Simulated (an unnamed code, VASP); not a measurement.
# Cross-check of MgO between VASP and the unnamed code, part 2 of 2

Wanted: the spread between two codes on one cell, functional and k mesh.

VASP 6.6.1 and the unnamed code.

So far. Step 2 (unnamed code: elastic constants, PBEsol): The run ends at a pressure of 0.61 GPa.

**3. VASP: elastic constants, PBEsol**

Level of this step: PBEsol; plane waves and PAW (Mg, O) (VASP).

The same cell, functional, mesh and smearing now go to VASP, with its own data sets and cutoff.

Lines of VASP's logs that name or quote its potential files are left out.

INCAR

```
SYSTEM = MgO
PREC = Accurate
ENCUT = 800
EDIFF = 1E-08
NELM = 100
ISMEAR = 0
SIGMA = 0.03
LREAL = .FALSE.
ALGO = Normal
GGA = PS
NBANDS = 10
LORBIT = 11
LWAVE = .FALSE.
LCHARG = .FALSE.
KPAR = 4
IBRION = 6
NFREE = 2
POTIM = 0.015
ISIF = 3
NSW = 1
```

POSCAR

```
MgO
1.0
    0.0000000000      2.1043476464      2.1043476464
    2.1043476464      0.0000000000      2.1043476464
    2.1043476464      2.1043476464      0.0000000000
Mg O
1 1
Direct
    0.0000000000      0.0000000000      0.0000000000
    0.5000000000      0.5000000000      0.5000000000
```

KPOINTS

```
Automatic mesh
0
Gamma
10 10 10
0 0 0
```

The projector-augmented-wave data sets are Mg and O (PBE family, release 64).

On the command line:

```sh
> mpirun -np 4 vasp_std
```

Numbers of over 12 decimals in the logs are rounded to 6 here.

What it wrote:

```text
[banner, memory and clock lines left out]
running    4 mpi-ranks, on    1 nodes
 distrk:  each k-point on    1 cores,    4 groups
 distr:  one band on    1 cores,    1 groups

 POSCAR found type information on POSCAR MgO
 POSCAR found :  2 types and       2 ions
|                                                                             |
|               ----> ADVICE to this user running VASP <----                  |
|                                                                             |
|     You enforced a specific xc type in the INCAR file but a different       |
|     [... a line on the potential file left out ...]
|     I HOPE YOU KNOW WHAT YOU ARE DOING!                                     |
|                                                                             |

 LDA part: xc-table for (Slater+PW92), standard interpolation
 POSCAR, INCAR and KPOINTS ok, starting setup
 FFT: planning ... GRIDC
 FFT: planning ... GRID_SOFT
 FFT: planning ... GRID
 WAVECAR not read
 entering main loop
       N       E                     dE             d eps       ncg     rms          rms(c)
DAV:   1     0.271665771476E+02    0.27167E+02   -0.60827E+03  1004   0.102E+03
DAV:   2    -0.129071473814E+02   -0.40074E+02   -0.39265E+02  1096   0.172E+02
DAV:   3    -0.139009531517E+02   -0.99381E+00   -0.99223E+00  1098   0.261E+01
DAV:   4    -0.139037079161E+02   -0.27548E-02   -0.27547E-02  1056   0.147E+00
DAV:   5    -0.139037155040E+02   -0.75879E-05   -0.75879E-05  1044   0.789E-02    0.666E+00
DAV:   6    -0.125578349765E+02    0.13459E+01   -0.78362E+00   948   0.166E+01    0.221E+00
DAV:   7    -0.125329363912E+02    0.24899E-01   -0.44971E-02  1016   0.222E+00    0.130E+00
DAV:   8    -0.125193887670E+02    0.13548E-01   -0.23276E-02   954   0.193E+00    0.199E-01
DAV:   9    -0.125192016534E+02    0.18711E-03   -0.20833E-04  1084   0.115E-01    0.138E-01
DAV:  10    -0.125191110101E+02    0.90643E-04   -0.42812E-04  1016   0.174E-01    0.662E-03
DAV:  11    -0.125191101958E+02    0.81429E-06   -0.32072E-06  1016   0.150E-02    0.334E-03
DAV:  12    -0.125191101063E+02    0.89539E-07   -0.11613E-07  1036   0.365E-03    0.449E-04
DAV:  13    -0.125191100779E+02    0.28338E-07   -0.13964E-08   578   0.874E-04    0.597E-05
DAV:  14    -0.125191100728E+02    0.51022E-08   -0.31436E-10   522   0.169E-04
   1 F= -.12519110E+02 E0= -.12519110E+02  d E =-.176727E-31
[... from here on, the cycles between the ionic steps are left out ...]
   2 F= -.12515525E+02 E0= -.12515525E+02  d E =-.380393E-35
   3 F= -.12514783E+02 E0= -.12514783E+02  d E =-.226798E-13
   8 F= -.12517188E+02 E0= -.12517188E+02  d E =-.202529E-24
   9 F= -.12517188E+02 E0= -.12517188E+02  d E =-.200541E-24
  10 F= -.12517188E+02 E0= -.12517188E+02  d E =-.202379E-24
  11 F= -.12517188E+02 E0= -.12517188E+02  d E =-.199353E-24
  12 F= -.12517188E+02 E0= -.12517188E+02  d E =-.202139E-24
  13 F= -.12517188E+02 E0= -.12517188E+02  d E =-.198696E-24
  14 F= -.12518496E+02 E0= -.12518496E+02  d E =-.149472E-31
  15 F= -.12518496E+02 E0= -.12518496E+02  d E =-.149396E-31
  16 F= -.12518496E+02 E0= -.12518496E+02  d E =-.149270E-31
 Finite differences progress:
  Degree of freedom:   8/  8
  Displacement:        1/  2
  Total:              15/ 16
 bond charge predicted
       N       E                     dE             d eps       ncg     rms          rms(c)
DAV:   1    -0.125167048383E+02    0.17913E-02   -0.39291E+00  2040   0.164E+01    0.223E-01
DAV:   2    -0.125190200021E+02   -0.23152E-02   -0.35211E-02  2224   0.176E+00    0.106E-01
DAV:   3    -0.125184955918E+02    0.52441E-03   -0.12303E-03  2246   0.322E-01    0.313E-02
DAV:   4    -0.125184984795E+02   -0.28877E-05   -0.17356E-04  2242   0.114E-01    0.208E-02
DAV:   5    -0.125184966535E+02    0.18261E-05   -0.68534E-06  2216   0.242E-02    0.113E-02
DAV:   6    -0.125184961637E+02    0.48976E-06   -0.28335E-06  2268   0.168E-02    0.100E-03
DAV:   7    -0.125184961901E+02   -0.26380E-07   -0.18715E-07  2248   0.408E-03    0.923E-04
DAV:   8    -0.125184961903E+02   -0.21970E-09   -0.72272E-09  1120   0.764E-04
  17 F= -.12518496E+02 E0= -.12518496E+02  d E =-.149197E-31
 Finite differences progress:
  Degree of freedom:   8/  8
  Displacement:        2/  2
  Total:              16/ 16
```

Hardware: 4 MPI ranks of Intel Xeon Platinum 8488C (Sapphire Rapids), shared host.

From OUTCAR (step 3):

```text
ion  position               nearest neighbor table
   1  0.000  0.000  0.000-   2 2.10   2 2.10   2 2.10   2 2.10   2 2.10   2 2.10
   2  0.500  0.500  0.500-   1 2.10   1 2.10   1 2.10   1 2.10   1 2.10   1 2.10

  LATTYP: Found a face centered cubic cell.
 ALAT       =     4.2086952928

 Subroutine GETGRP returns: Found 48 space group operations
 (whereof 48 operations were pure point group operations)

The static configuration has the point symmetry O_h .

 Found     47 irreducible k-points:

   k-points           NKPTS =     47   k-points in BZ     NKDIM =     47   number of bands    NBANDS=     10

   dimension x,y,z NGX =    28 NGY =   28 NGZ =   28
   dimension x,y,z NGXF=    56 NGYF=   56 NGZF=   56

   ENCUT  =  800.0 eV  58.80 Ry    7.67 a.u.   6.86  6.86  6.86*2*pi/ulx,y,z

   NELECT =       8.0000    total number of electrons

 k-points in reciprocal lattice and weights: Automatic mesh
   0.00000000  0.00000000  0.00000000       0.001
   0.10000000  0.00000000  0.00000000       0.008
   0.20000000  0.00000000  0.00000000       0.008
   0.30000000  0.00000000  0.00000000       0.008
   0.40000000  0.00000000  0.00000000       0.008
   0.50000000  0.00000000  0.00000000       0.004
   0.10000000  0.10000000  0.00000000       0.006
   0.20000000  0.10000000  0.00000000       0.024
   0.30000000  0.10000000  0.00000000       0.024
[...]
-0.30000000  0.40000000  0.20000000       0.024
  -0.30000000  0.50000000  0.20000000       0.012

 average (electrostatic) potential at core
       1 -34.6453       2 -69.5563

 E-fermi :   3.3186

 k-point     1 :       0.0000    0.0000    0.0000
  band No.  band energies     occupation
      1     -14.1337      2.00000
      2       3.0795      2.00000
      3       3.0798      2.00000
      4       3.0798      2.00000
      5       7.7408      0.00000
      6      18.7311      0.00000
      7      18.7316      0.00000
      8      18.7316      0.00000
      9      22.5776      0.00000
    ...

 k-point     2 :       0.1000    0.0000    0.0000
  band No.  band energies     occupation
      1     -14.0256      2.00000
      2       2.4162      2.00000
      3       3.0108      2.00000
      4       3.0109      2.00000
      5       8.3745      0.00000
      6      17.4682      0.00000
      7      18.9737      0.00000
      8      18.9739      0.00000
      9      23.7447      0.00000
    ...

 k-point     3 :       0.2000    0.0000    0.0000
  band No.  band energies     occupation
      1     -13.7280      2.00000
      2       1.0764      2.00000
      3       2.8363      2.00000
      4       2.8364      2.00000
      5       9.5668      0.00000
      6      15.9613      0.00000
      7      19.4672      0.00000
      8      19.4675      0.00000
      9      23.0505      0.00000
    ...

  Total        0.0176558      0.0081004      0.0081004      0.0000000      0.0000000      0.0000000
  in kB        1.5178001      0.6963644      0.6963644      0.0000000      0.0000000      0.0000000
  external PRESSURE =       0.9701763 kB  Pullay stress =       0.0000000 kB

  energy-cutoff  :      800.00
  volume of cell :       18.64
      direct lattice vectors                 reciprocal lattice vectors
     0.000000000  2.104347646  2.104347646    -0.237603326  0.237603326  0.237603326
     2.104347646  0.000000000  2.104347646     0.237603326 -0.237603326  0.237603326
     2.104347646  2.104347646  0.000000000     0.237603326  0.237603326 -0.237603326

 POSITION                                       TOTAL-FORCE (eV/Angst)
 -----------------------------------------------------------------------------------
      0.00000      0.00000      0.00000        -0.081959      0.000000      0.000000
      2.08935      2.10435      2.10435         0.081959      0.000000      0.000000
 -----------------------------------------------------------------------------------
    total drift:                               -0.000075      0.000000      0.000000

  FREE ENERGIE OF THE ION-ELECTRON SYSTEM (eV)
  ---------------------------------------------------
  free  energy   TOTEN  =       -12.5184961903 eV

  energy  without entropy=      -12.5184961903  energy(sigma->0) =      -12.51849619

  SYMMETRIZED ELASTIC MODULI (kBar)
 Direction    XX          YY          ZZ          XY          YZ          ZX
 --------------------------------------------------------------------------------
 XX        3024.7790    923.5572    923.5572      0.0000      0.0000      0.0000
 YY         923.5572   3024.7790    923.5572     -0.0000     -0.0000     -0.0000
 ZZ         923.5572    923.5572   3024.7790      0.0000     -0.0000      0.0000
 XY           0.0000     -0.0000      0.0000   1469.4486      0.0000      0.0000
 YZ           0.0000     -0.0000     -0.0000      0.0000   1469.4486      0.0000
 ZX           0.0000     -0.0000      0.0000      0.0000      0.0000   1469.4486
 --------------------------------------------------------------------------------

 Eigenvectors and eigenvalues of the dynamical matrix
 ----------------------------------------------------

   1 f  =   11.764327 THz    73.917449 2PiTHz  392.415724 cm-1    48.653327 meV
             X         Y         Z           dx          dy          dz
      0.000000  0.000000  0.000000    -0.630236    0.000000    0.000000
      2.104348  2.104348  2.104348     0.776404    0.000000    0.000000

   2 f  =   11.764327 THz    73.917449 2PiTHz  392.415724 cm-1    48.653327 meV
             X         Y         Z           dx          dy          dz
      0.000000  0.000000  0.000000     0.000000    0.630236    0.000000
      2.104348  2.104348  2.104348     0.000000   -0.776404    0.000000

   3 f  =   11.764327 THz    73.917449 2PiTHz  392.415724 cm-1    48.653327 meV
             X         Y         Z           dx          dy          dz
      0.000000  0.000000  0.000000     0.000000    0.000000   -0.630236
      2.104348  2.104348  2.104348     0.000000    0.000000    0.776404

   4 f/i=    0.002692 THz     0.016915 2PiTHz    0.089798 cm-1     0.011134 meV
             X         Y         Z           dx          dy          dz
      0.000000  0.000000  0.000000     0.000000   -0.776404    0.000000
      2.104348  2.104348  2.104348     0.000000   -0.630236    0.000000

   5 f/i=    0.002692 THz     0.016915 2PiTHz    0.089798 cm-1     0.011134 meV
             X         Y         Z           dx          dy          dz
      0.000000  0.000000  0.000000     0.000000    0.000000    0.776404
      2.104348  2.104348  2.104348     0.000000    0.000000    0.630236

   6 f/i=    0.002692 THz     0.016915 2PiTHz    0.089798 cm-1     0.011134 meV
             X         Y         Z           dx          dy          dz
      0.000000  0.000000  0.000000    -0.776404    0.000000    0.000000
      2.104348  2.104348  2.104348    -0.630236    0.000000    0.000000

 ELASTIC MODULI CONTR FROM IONIC RELAXATION (kBar)
 Direction    XX          YY          ZZ          XY          YZ          ZX
 --------------------------------------------------------------------------------
 XX           0.0000      0.0000      0.0000      0.0000      0.0000      0.0000
 YY           0.0000      0.0000      0.0000      0.0000      0.0000      0.0000
 ZZ           0.0000      0.0000      0.0000      0.0000      0.0000      0.0000
 XY           0.0000      0.0000      0.0000      0.0000      0.0000      0.0000
 YZ           0.0000      0.0000      0.0000      0.0000      0.0000      0.0000
 ZX           0.0000      0.0000      0.0000      0.0000      0.0000      0.0000
 --------------------------------------------------------------------------------

 TOTAL ELASTIC MODULI (kBar)
 Direction    XX          YY          ZZ          XY          YZ          ZX
 --------------------------------------------------------------------------------
 XX        3024.7790    923.5572    923.5572      0.0000      0.0000      0.0000
 YY         923.5572   3024.7790    923.5572     -0.0000     -0.0000     -0.0000
 ZZ         923.5572    923.5572   3024.7790      0.0000     -0.0000      0.0000
 XY           0.0000     -0.0000      0.0000   1469.4486      0.0000      0.0000
 YZ           0.0000     -0.0000     -0.0000      0.0000   1469.4486      0.0000
 ZX           0.0000     -0.0000      0.0000      0.0000      0.0000   1469.4486
 --------------------------------------------------------------------------------

 total charge
# of ion       s       p       d       tot
------------------------------------------
    1        0.150   0.182   0.080   0.413
    2        1.533   3.545   0.000   5.078
--------------------------------------------------
tot          1.683   3.727   0.080   5.490

[... 3 further parts left out ...]
```

The last energy, forces, stress and levels in OUTCAR belong to the last displaced cell, not to the cell of POSCAR.

**4. Side by side**

Known differences besides the PAW data sets themselves: the data sets hold 16 valence electrons in the unnamed code (default PAW (the set named soft_2) files) and 8 in VASP; the cutoff is 420 eV in the unnamed code and 800 eV in VASP; the unnamed code makes its cores anew for this functional, VASP keeps those of its PBE data sets; VASP leaves aspherical gradient terms in its spheres out (LASPH is not set), the unnamed code keeps them. Total energies have different zeros and are not compared.

The two programs side by side:

| quantity | unnamed code | VASP | difference |
| --- | --- | --- | --- |
| C11 (GPa) | 298.5 | 302.5 | -1.32 % |
| C22 (GPa) | 298.5 | 302.5 | -1.32 % |
| C33 (GPa) | 298.5 | 302.5 | -1.32 % |
| C12 (GPa) | 90.8 | 92.4 | -1.63 % |
| C13 (GPa) | 90.8 | 92.4 | -1.63 % |
| C23 (GPa) | 90.8 | 92.4 | -1.63 % |
| C44 (GPa) | 145.3 | 146.9 | -1.11 % |
| C55 (GPa) | 145.3 | 146.9 | -1.11 % |
| C66 (GPa) | 145.3 | 146.9 | -1.11 % |

**5. Results**

| Quantity | Value |
| --- | --- |
| difference in C12 (elastic constants, PBEsol) | -1.6 % |

What this shows: The difference in C12 is -1.6 % (elastic constants, PBEsol), within the 5 % picked in this series as the mark of a large difference. Differences of this kind measure data sets and numerical settings, not the functional's error against experiment.

[Lines on the potential files, build, host, timing and source positions are cut from VASP's logs without a mark.]

[Logs are printed without paths, hosts, clocks, repeated set-up lines and the standing remarks that a program may print on its own settings, such as how far it seeks lower states.]

[Hosts, paths, dates, database ids (printed as entryN), source tags and the programs' standing remarks are cut or masked in the printed files.]
